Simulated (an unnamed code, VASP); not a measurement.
# SrTiO3 (Tausonite): VASP beside the unnamed code, part 2 of 2

Aim: how closely do two programs agree when they are given the same cell, functional and k mesh? The cell is taken from a series of runs on this material, whose earlier steps may have relaxed, scaled, displaced or heated it; both programs get it as it stands.

VASP 6.6.1 and the unnamed code.

So far. Step 2 (VASP: single point, HSE06): The run ends at a pressure of -10.74 GPa.

## (3) the unnamed code: single point, HSE06

Level of this step: the unnamed code beside VASP: Kohn-Sham DFT, plane waves, HSE06 (unnamed code).

The unnamed code runs on its PAW soft_1 files.

The same cell, functional and mesh now go to the unnamed code, which takes its cutoff from its data sets.

File input.yaml:

```yaml
crystal:
  lattice:
    - [3.9833856, 0.0, 0.0]
    - [0.0, 3.9833856, 0.0]
    - [0.0, 0.0, 3.9833856]
  atoms:
    - { symbol: Sr, position: [0.5, 0.5, 0.5] }
    - { symbol: Ti, position: [0.0, 0.0, 0.0] }
    - { symbol: O, position: [0.5, 0.0, 0.0] }
    - { symbol: O, position: [0.0, 0.5, 0.0] }
    - { symbol: O, position: [0.0, 0.0, 0.5] }
kpoints:
  mp_grid: { grid: [4, 4, 4] }
  band_path:
    path: [[0.0, 0.0, 0.0], [0.0, 0.5, 0.0], [0.5, 0.5, 0.0], [0.5, 0.5, 0.5]]
    npoints: 1
hamiltonian:
  xc: hse06
  pseudopotentials: { kind: paw, paw: { folder: soft_1 } }
scf:
  occupations: { method: fixed }
  n_extra_bands: 5
output:
  eigenvalues: true
```

Command:

```console
$ dft run input.yaml --threads 2 --pin off --max-ram 73728MiB --backend cuda --events-out ev --progress --plain --runs-dir out --devices 1 --max-vram 13GiB
```

Numbers of over 12 decimals in the logs are rounded to 6 here.

Output:

```text
scf.n_extra_bands = 5 over 20 filled bands (N_el = 40.0): the run solves 25 bands
GPUs: using 1 of 1 available (devices: 1).
Engine: dft, x86_64-unknown-linux-gnu
Pseudopotentials: kind: paw
Pseudopotential: Sr, paw, valence charge 10, recommended cutoff 420 eV (normal), soft_1/Sr.paw
Pseudopotential: Ti, paw, valence charge 12, recommended cutoff 420 eV (normal), soft_1/Ti.paw
Pseudopotential: O, paw, valence charge 6, recommended cutoff 420 eV (normal), soft_1/O.paw
Functional definition: HSE06
  parameter a = 0.25
  parameter omega = 0.11/bohr
  exchange = pbe_x - a*pbe_x_sr(omega) + a*exact_x_sr(omega)
  correlation = pbe_c
davidson cushion auto → on  (no smearing: the cushion is to keep the highest requested band from converging to the state above it; pin scf.eigensolver.cushion to override)
device memory: the entry about to start is reckoned to put 0.6 GiB on a device that reports 57.5 GiB free (of which the cap on the GPU budget leaves the run 13.0 GiB)
GPU FFT provider: cuFFT
GPU libraries: cuBLAS 13.8.2, cuFFT 12.4.0, cuSOLVER 12.3.4
Crystal: 5 atoms, lattice volume = 63.206 Å³
Basis set: ecut = 420 eV, 1237 PW (Γ)
Bands: 25, of which v1, the nominal top of the filled ones, is band 20 counted from 1 (19 counted from 0)
Symmetry: 48 space group operations
Space group: Pm-3m (ITA 221), of the structure as read, at distance tolerance 4.0e-5 Å
k-points: 10 of 64
Non-local potential: Sr, projectors of the file, l = 0: 3, l = 1: 2, l = 2: 2
Non-local potential: Ti, projectors of the file, l = 0: 3, l = 1: 2, l = 2: 3, l = 3: 1
Non-local potential: O, projectors of the file, l = 0: 2, l = 1: 2, l = 2: 1
PAW form: soft (Blöchl's): semilocal exchange-correlation on the pseudo side does not see the compensation charge
PAW frozen core: Sr, regenerated for the run's functional, and the local potential with it (the file was generated under x = pbe(κ = 0.804, μ = 0.219515), c = pbe(β = 0.066725))
PAW frozen core: Ti, regenerated for the run's functional, and the local potential with it (the file was generated under x = pbe(κ = 0.804, μ = 0.219515), c = pbe(β = 0.066725))
PAW frozen core: O, regenerated for the run's functional, and the local potential with it (the file was generated under x = pbe(κ = 0.804, μ = 0.219515), c = pbe(β = 0.066725))
PAW one-centre angular grid: Sr, 110 points (default); XC on 64 Gauss nodes
PAW one-centre angular grid: Ti, 590 points (default); XC on 64 Gauss nodes
PAW one-centre angular grid: O, 110 points (default); XC on 96 Gauss nodes
Initial density: superposition of atomic densities (chi_scale 0.1, normalization cell, long waves kept (reshape's long-wave potential 0.00 eV rms))
Initial wavefunctions: pseudopotential atomic-orbital guess
GPU buffer pool allocated for 19683 grid points (all kernels)
GPU transforms: local potential and band sums: pruned to the plane-wave sphere, on 27×27×27
Functional: x = pbe(κ = 0.804, μ = 0.219515), c = pbe(β = 0.066725), warm-up for x = pbe(κ = 0.804, μ = 0.219515) + 0.25 (exact − pbe) at short range (hse, ω = 0.207870 Å⁻¹), c = pbe(β = 0.066725); HSE06 as pw.x's `hse` composes it (authors' and Libxc's form: `xc: wpbeh`)
SCF iter   1: F=—  HF=-7754.351610 eV  |F-HF|=—  |Δ(HF+E_count)|=         —  Δρ=4.59e-2  dr2=1.23e0  ethr=1.00e-1  ⟨swp⟩=4.1  Hψ=723  notcnv=0
preconditioner: auto → none  [insulator: Δε(μ)=2.116 eV  Ē_g=12.608 eV  n_scr=18 (ndim 8)  ℏωp=25.6 eV  f_vac=0.000]
SCF iter   2: F=—  HF=-7754.472074 eV  |F-HF|=—  |Δ(HF+E_count)|=   1.20e-1  Δρ=3.27e-2  dr2=5.74e-1  ethr=3.07e-3  ⟨swp⟩=4.5  Hψ=778  notcnv=0  defer=1
SCF iter   3: F=—  HF=-7754.561599 eV  |F-HF|=—  |Δ(HF+E_count)|=   8.95e-2  Δρ=3.20e-2  dr2=7.53e-1  ethr=1.44e-3  ⟨swp⟩=4.6  Hψ=735  notcnv=0  defer=3
iter 4 solved again at ethr=4.26e-5 eV; its pass at ethr=1.44e-3 eV (dr2=1.70e-2 eV) is discarded
SCF iter   4: F=—  HF=-7754.457808 eV  |F-HF|=—  |Δ(HF+E_count)|=   1.04e-1  Δρ=5.98e-3  dr2=1.46e-2  ethr=4.26e-5  ⟨swp⟩=3.6  Hψ=1249  notcnv=0  defer=2
eigensolver tolerance schedule: the retry pair's looser diagonalisation over-reported the residual by 0.17 of it (diagonalisation noise at 0.18 of the residual, at the tolerance the schedule requests for it); recorded, not acted on — ethr = c·dr2/N_el stays at c = 1.0e-1
SCF iter   5: F=—  HF=-7754.463663 eV  |F-HF|=—  |Δ(HF+E_count)|=   5.85e-3  Δρ=1.88e-3  dr2=1.09e-3  ethr=3.64e-5  ⟨swp⟩=3.3  Hψ=614  notcnv=0
SCF iter   6: F=-7754.464514 eV  HF=-7754.464512 eV  |F-HF|=1.90e-6  |Δ(HF+E_count)|=   8.49e-4  Δρ=2.50e-4  dr2=1.46e-5  ethr=2.72e-6  ⟨swp⟩=3.5  Hψ=682  notcnv=0
SCF 1 stopped early in 6 iterations: F = -7754.464514 eV  dr2 = 1.46e-5
  greatest PAW one-centre occupation: 0.999 electrons in one spin orbital (limit 2), on the Ti atom at site 1 (counted from 0), in its partial waves of l = 0
device memory: the entry about to start is reckoned to put 1.2 GiB on a device that reports 56.8 GiB free (of which the cap on the GPU budget leaves the run 13.0 GiB)
GPU FFT provider: cuFFT
GPU libraries: cuBLAS 13.8.2, cuFFT 12.4.0, cuSOLVER 12.3.4
Initial density: handed on by an earlier stage of this run
Initial wavefunctions: those handed on with the density
GPU buffer pool allocated for 19683 grid points (all kernels)
GPU transforms: local potential and band sums: pruned to the plane-wave sphere, on 27×27×27
Functional: x = pbe(κ = 0.804, μ = 0.219515) + 0.25 (exact − pbe) at short range (hse, ω = 0.207870 Å⁻¹), c = pbe(β = 0.066725); HSE06 as pw.x's `hse` composes it (authors' and Libxc's form: `xc: wpbeh`)
Exchange kernel: α = 0.2500, screened, ω = 0.2079 Å⁻¹, Wigner–Seitz truncation, v(0) = 1034.4308 eV·Å³, q-mesh 4×4×4, nearest image of the exchange supercell L = 15.93 Å, pair-density grid 20×20×20, without the augmentation charges, whose exchange is taken in its separable form by FFT convolution over the k-point mesh (sized by the pseudopotential files, 27×27×27 at the most), smooth part of the exact exchange by density-matrix convolution in up to 2.16 GiB of GPU memory as planned if the GPU has room (build and FFT work areas not counted)
Frozen-core exchange: fock
SCF iter   1: F=—  HF=-7756.232559 eV  |F-HF|=—  |Δ(HF+E_count)|=         —  Δρ=2.87e-2  dr2=7.91e-1  ethr=3.66e-7  ⟨swp⟩=8.9  Hψ=1531  notcnv=0
preconditioner: auto → none  [insulator: Δε(μ)=4.047 eV  Ē_g=14.739 eV  n_scr=18 (ndim 8)  ℏωp=25.6 eV  f_vac=0.001]
SCF iter   2: F=—  HF=-7756.118126 eV  |F-HF|=—  |Δ(HF+E_count)|=   1.14e-1  Δρ=2.63e-2  dr2=5.08e-1  ethr=3.66e-7  ⟨swp⟩=8.1  Hψ=1427  notcnv=0  defer=5
SCF iter   3: F=—  HF=-7756.039640 eV  |F-HF|=—  |Δ(HF+E_count)|=   7.85e-2  Δρ=9.26e-3  dr2=5.50e-2  ethr=3.66e-7  ⟨swp⟩=7.2  Hψ=1224  notcnv=0
[...]
SCF iter   5: F=—  HF=-7756.052831 eV  |F-HF|=—  |Δ(HF+E_count)|=   6.75e-4  Δρ=1.21e-3  dr2=1.22e-3  ethr=3.66e-7  ⟨swp⟩=4.0  Hψ=844  notcnv=0
SCF iter   6: F=—  HF=-7756.056495 eV  |F-HF|=—  |Δ(HF+E_count)|=   3.66e-3  Δρ=1.65e-3  dr2=2.10e-3  ethr=3.66e-7  ⟨swp⟩=4.9  Hψ=928  notcnv=0
SCF iter   7: F=—  HF=-7756.056036 eV  |F-HF|=—  |Δ(HF+E_count)|=   4.59e-4  Δρ=2.49e-4  dr2=7.70e-5  ethr=3.66e-7  ⟨swp⟩=4.2  Hψ=843  notcnv=0
SCF iter   8: F=—  HF=-7756.056139 eV  |F-HF|=—  |Δ(HF+E_count)|=   1.04e-4  Δρ=3.78e-4  dr2=9.55e-5  ethr=1.23e-7  ⟨swp⟩=3.0  Hψ=633  notcnv=0
SCF iter   9: F=-7756.056117 eV  HF=-7756.056118 eV  |F-HF|=1.41e-6  |Δ(HF+E_count)|=   2.11e-5  Δρ=4.37e-5  dr2=6.47e-6  ethr=1.23e-7  ⟨swp⟩=3.0  Hψ=665  notcnv=0
SCF 2 stopped early in 9 iterations: F = -7756.056117 eV  dr2 = 6.47e-6
hybrid outer 1: dexx = +3.039e-2 eV, tail = 8.45e-5 eV
GPU FFT provider: cuFFT
GPU libraries: cuBLAS 13.8.2, cuFFT 12.4.0, cuSOLVER 12.3.4
GPU buffer pool allocated for 19683 grid points (all kernels)
GPU transforms: local potential and band sums: pruned to the plane-wave sphere, on 27×27×27
Exchange kernel: α = 0.2500, screened, ω = 0.2079 Å⁻¹, Wigner–Seitz truncation, v(0) = 1034.4308 eV·Å³, q-mesh 4×4×4, nearest image of the exchange supercell L = 15.93 Å, pair-density grid 20×20×20, without the augmentation charges, whose exchange is taken in its separable form by FFT convolution over the k-point mesh (sized by the pseudopotential files, 27×27×27 at the most), smooth part of the exact exchange by density-matrix convolution in up to 2.16 GiB of GPU memory as planned if the GPU has room (build and FFT work areas not counted)
Frozen-core exchange: fock
SCF iter   1: F=—  HF=-7756.055300 eV  |F-HF|=—  |Δ(HF+E_count)|=         —  Δρ=7.20e-5  dr2=1.75e-6  ethr=1.06e-6  ⟨swp⟩=3.0  Hψ=607  notcnv=0
preconditioner: auto → none  [insulator: Δε(μ)=3.174 eV  Ē_g=13.952 eV  n_scr=18 (ndim 8)  ℏωp=25.6 eV  f_vac=0.002]
SCF iter   2: F=—  HF=-7756.055300 eV  |F-HF|=—  |Δ(HF+E_count)|=   8.97e-7  Δρ=3.07e-5  dr2=4.88e-7  ethr=3.11e-9  ⟨swp⟩=4.4  Hψ=901  notcnv=0
SCF iter   3: F=—  HF=-7756.055304 eV  |F-HF|=—  |Δ(HF+E_count)|=   3.11e-6  Δρ=2.24e-5  dr2=2.37e-7  ethr=3.50e-10  ⟨swp⟩=4.9  Hψ=912  notcnv=0
iter 4 solved again at ethr=5.95e-12 eV; its pass at ethr=3.50e-10 eV (dr2=2.38e-9 eV) is discarded
SCF iter   4: F=-7756.055304 eV  HF=-7756.055304 eV  |F-HF|=1.04e-9  |Δ(HF+E_count)|=   5.75e-8  Δρ=3.61e-6  dr2=1.49e-8  ethr=5.95e-12  ⟨swp⟩=3.9  Hψ=1312  notcnv=0
SCF 3 converged in 4 iterations: F = -7756.055304 eV  dr2 = 1.49e-8
hybrid outer 2: dexx = +2.925e-6 eV, tail = 7.46e-8 eV, Δε = 2.49e-3 eV (about 7.48e-5 eV left of the loop's levels)
device memory: the entry about to start is reckoned to put 0.4 GiB on a device that reports 57.9 GiB free (of which the cap on the GPU budget leaves the run 13.0 GiB)
NSCF: frozen V_eff on 4 k-points
hybrid SCF converged: 2 outer / 13 inner (+6 warm-up), last move |dexx| = 2.92e-6 eV, tail = 7.46e-8 eV
Stability not checked: this state was not tested for a lower state beside it, because the functional holds exact exchange (a hybrid, or Hartree-Fock), whose exchange loop this test does not read (fock_operator; see scf.lower_state_search)
Free energy (F): -7756.055303 eV
Frozen-core exchange: fock
Harris-Foulkes:  -7756.055303 eV  (|F-HF|=1.04e-9)
Internal energy: -7756.055303 eV  (E = F + TS)
E sigma→0 (E₀):  -7756.055303 eV
Fermi energy:    8.143274 eV
--- Per-component energies (eV) ---
  E_band       = -325.124811
  E_kinetic    = 1017.248501
  E_local      = -2516.952824  (includes V_loc(G=0)·N_el)
  E_nonlocal   = 438.378359
  E_hartree    = 866.817237
  E_xc         = -407.743831
  E_vxc        = -460.941008  (∫ρ·V_xc dr)
  E_exx        = -121.110947  (= α·E_x^exact, valence–valence)
  E_paw        = -4197.663258  (= ΣΔE_a)
  E_vpaw       = -294.271644  (= ΣTr[D̂ρ^β])
  E_aug_tail   = 0.002201  (compensation charges beyond the density's cutoff)
  E_ewald      = -2834.406805
  E_core_change = -0.623936  (= ΣΔE_core)
  E_smearing   = -0.000000  (= −TS)
  E_closure    = 0.000000  (closes the sum)
  Σ components = -7756.055303   (vs F -7756.055303, Δ=-9.09e-13)
--- Band table (eV; the first three rows and the last of 10) ---
  k-point 0: bands = [... 16 lower, 6.9836, 7.7504, 7.7504, 7.7504, 11.3166, 11.3166, 11.3166, 13.4139, ... 1 higher]
  k-point 1: bands = [... 16 lower, 6.4368, 6.5970, 7.5084, 7.5084, 11.3925, 12.3354, 12.3354, 13.4191, ... 1 higher]
  k-point 2: bands = [... 16 lower, 5.7958, 6.2566, 7.3667, 7.3667, 11.4717, 13.2228, 13.2228, 13.4236, ... 1 higher]
  k-point 9: bands = [... 16 lower, 4.2970, 8.1433, 8.1433, 8.1433, 13.9672, 13.9672, 13.9672, 16.5742, ... 1 higher]
```

Elapsed: 9.2 s, on 1 × NVIDIA H100 80GB HBM3 (shared by up to 6 runs) with 2 threads of AMD EPYC 7R13 (Zen 3), shared host; peak memory 1.1 GiB.

Reading the cycles: dr2 is the Hartree energy of the density residual (eV), the measure of convergence; HF is the Harris–Foulkes estimate of the energy, which meets the free energy F at convergence.

## (4) Comparison

Known differences besides the potentials themselves: exact exchange at q = 0 is treated differently, which shows on coarse meshes; VASP keeps PBE cores, the unnamed code makes them for the functional; fixed occupations in the unnamed code, narrow Gaussian smearing in VASP; the cutoff is 420 eV in the unnamed code and 520 eV in VASP; VASP takes a coarser grid for exact exchange (PRECFOCK = Fast). Total energies have different zeros and are not compared.

The two programs side by side:

| quantity | unnamed code | VASP | difference |
| --- | --- | --- | --- |
| gap on the k mesh (eV) | 3.173 | 3.137 | +0.037 |

A gap on the mesh is an upper bound, since the band edges may lie between its points.

## (5) Results

```
difference in gap on the k mesh (single point, HSE06) : 0.037 eV
```

The difference in gap on the k mesh is 0.037 eV (single point, HSE06), within the 0.08 eV picked in this series as the mark of a large difference. Such differences can come from data sets, numerical settings and the points named under the comparisons, not from the functional's error against experiment.

[Lines on the potential files, build, host, timing and source positions are cut from VASP's logs without a mark.]

[Logs are printed without paths, hosts, clocks, repeated set-up lines and the standing remarks that a program may print on its own settings, such as how far it seeks lower states.]

[Hosts, paths, dates, database ids (printed as entryN), source tags and the programs' standing remarks are cut or masked in the printed files.]

[VASP runs that did not converge can be left out without a line of their own.]
